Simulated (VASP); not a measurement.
Input of a VASP 6.6.1 run:

File POSCAR:

```
RbVF3
1.0
    4.1819996800      0.0000000000      0.0000000000
    0.0000000000      4.1819996800      0.0000000000
    0.0000000000      0.0000000000      4.1819996800
Rb V F
1 1 3
Direct
    0.0000000000      0.0000000000      0.0000000000
    0.5000000000      0.5000000000      0.5000000000
    0.5000000000      0.5000000000      0.0000000000
    0.0000000000      0.5000000000      0.5000000000
    0.5000000000      0.0000000000      0.5000000000
```

The input INCAR.step1:

```
PREC     = Accurate       # precision mode
ENCUT    = 520            # plane-wave cutoff, eV
ISMEAR   = 0              # smearing method
SIGMA    = 0.05           # smearing width, eV
LREAL    = F              # projectors in reciprocal space
LASPH    = T              # aspherical terms in the spheres
NELM     = 150            # most SCF steps
ISPIN    = 2              # spin polarisation
MAGMOM   = 0 3 0 0 0      # initial moments
LMAXMIX  = 4              # l up to which the mixer works
LDAU     = T              # DFT+U
LDAUTYPE = 2            
LDAUL    = -1 2 -1        # shell
LDAUU    = 0 2 0          # U, eV
LDAUJ    = 0 0 0        
NBANDS   = 34             # bands
GGA      = PE             # functional
ALGO     = Normal         # electronic algorithm
EDIFF    = 1E-4           # SCF threshold, eV
LWAVE    = T              # write WAVECAR
LCHARG   = F              # write CHGCAR
```

The input INCAR.step2:

```
PREC     = Accurate       # precision mode
ENCUT    = 520            # plane-wave cutoff, eV
EDIFF    = 1E-6           # SCF threshold, eV
ISMEAR   = 0              # smearing method
SIGMA    = 0.05           # smearing width, eV
LREAL    = F              # projectors in reciprocal space
LASPH    = T              # aspherical terms in the spheres
NELM     = 150            # most SCF steps
ALGO     = Normal         # electronic algorithm
ISIF     = 2              # what is computed and relaxed
LWAVE    = F              # write WAVECAR
LCHARG   = T              # write CHGCAR
ISPIN    = 2              # spin polarisation
MAGMOM   = 0 3 0 0 0      # initial moments
LORBIT   = 11             # projections on sites
LMAXMIX  = 4              # l up to which the mixer works
LDAU     = T              # DFT+U
LDAUTYPE = 2            
LDAUL    = -1 2 -1        # shell
LDAUU    = 0 2 0          # U, eV
LDAUJ    = 0 0 0        
LDAUPRINT= 1            
METAGGA  = R2SCAN         # meta-GGA
LMIXTAU  = T            
LELF     = T              # ELF
LVHAR    = T            
NBANDS   = 34             # bands
ISTART   = 1
```

The input KPOINTS:

```
regular mesh
0
Gamma
  5 5 5
```

Potentials or basis: VASP PAW PBE potentials, release 64 (Rb_sv, V_sv, F).

Run with:

```console
$ cat potpaw_PBE.64/Rb_sv/POTCAR potpaw_PBE.64/V_sv/POTCAR potpaw_PBE.64/F/POTCAR > POTCAR
$ cp INCAR.step1 INCAR
$ mpirun -np 1 vasp_std > vasp.out
$ cp INCAR.step2 INCAR
$ mpirun -np 1 vasp_std > vasp.out
```

**Question.** Predict the net moment.

**Answer.** 3.00 μB per cell.

**Question.** What does it give for the pressure?

**Answer.** 1.5 GPa.

Eigenvalues of the final occupation matrices:
| site | spin | trace | eigenvalues |
| --- | --- | --- | --- |
| site 2 d | 1 | 2.92 | 0.08 0.08 0.92 0.92 0.92 |
| site 2 d | 2 | 0.20 | 0.02 0.02 0.02 0.07 0.07 |

Caveat: the PAW data sets were made with another functional, which shifts forces and pressure a little; an odd mesh through Γ misses points on the zone boundary, where band edges can lie. The state reached can hang on the start; a lower one may exist.

Cost: the r2SCAN+U single point behind this (5 atoms in its input) took 1.7 min on one MPI rank of AMD EPYC 7R13 (Zen 3). The host was shared with other jobs.
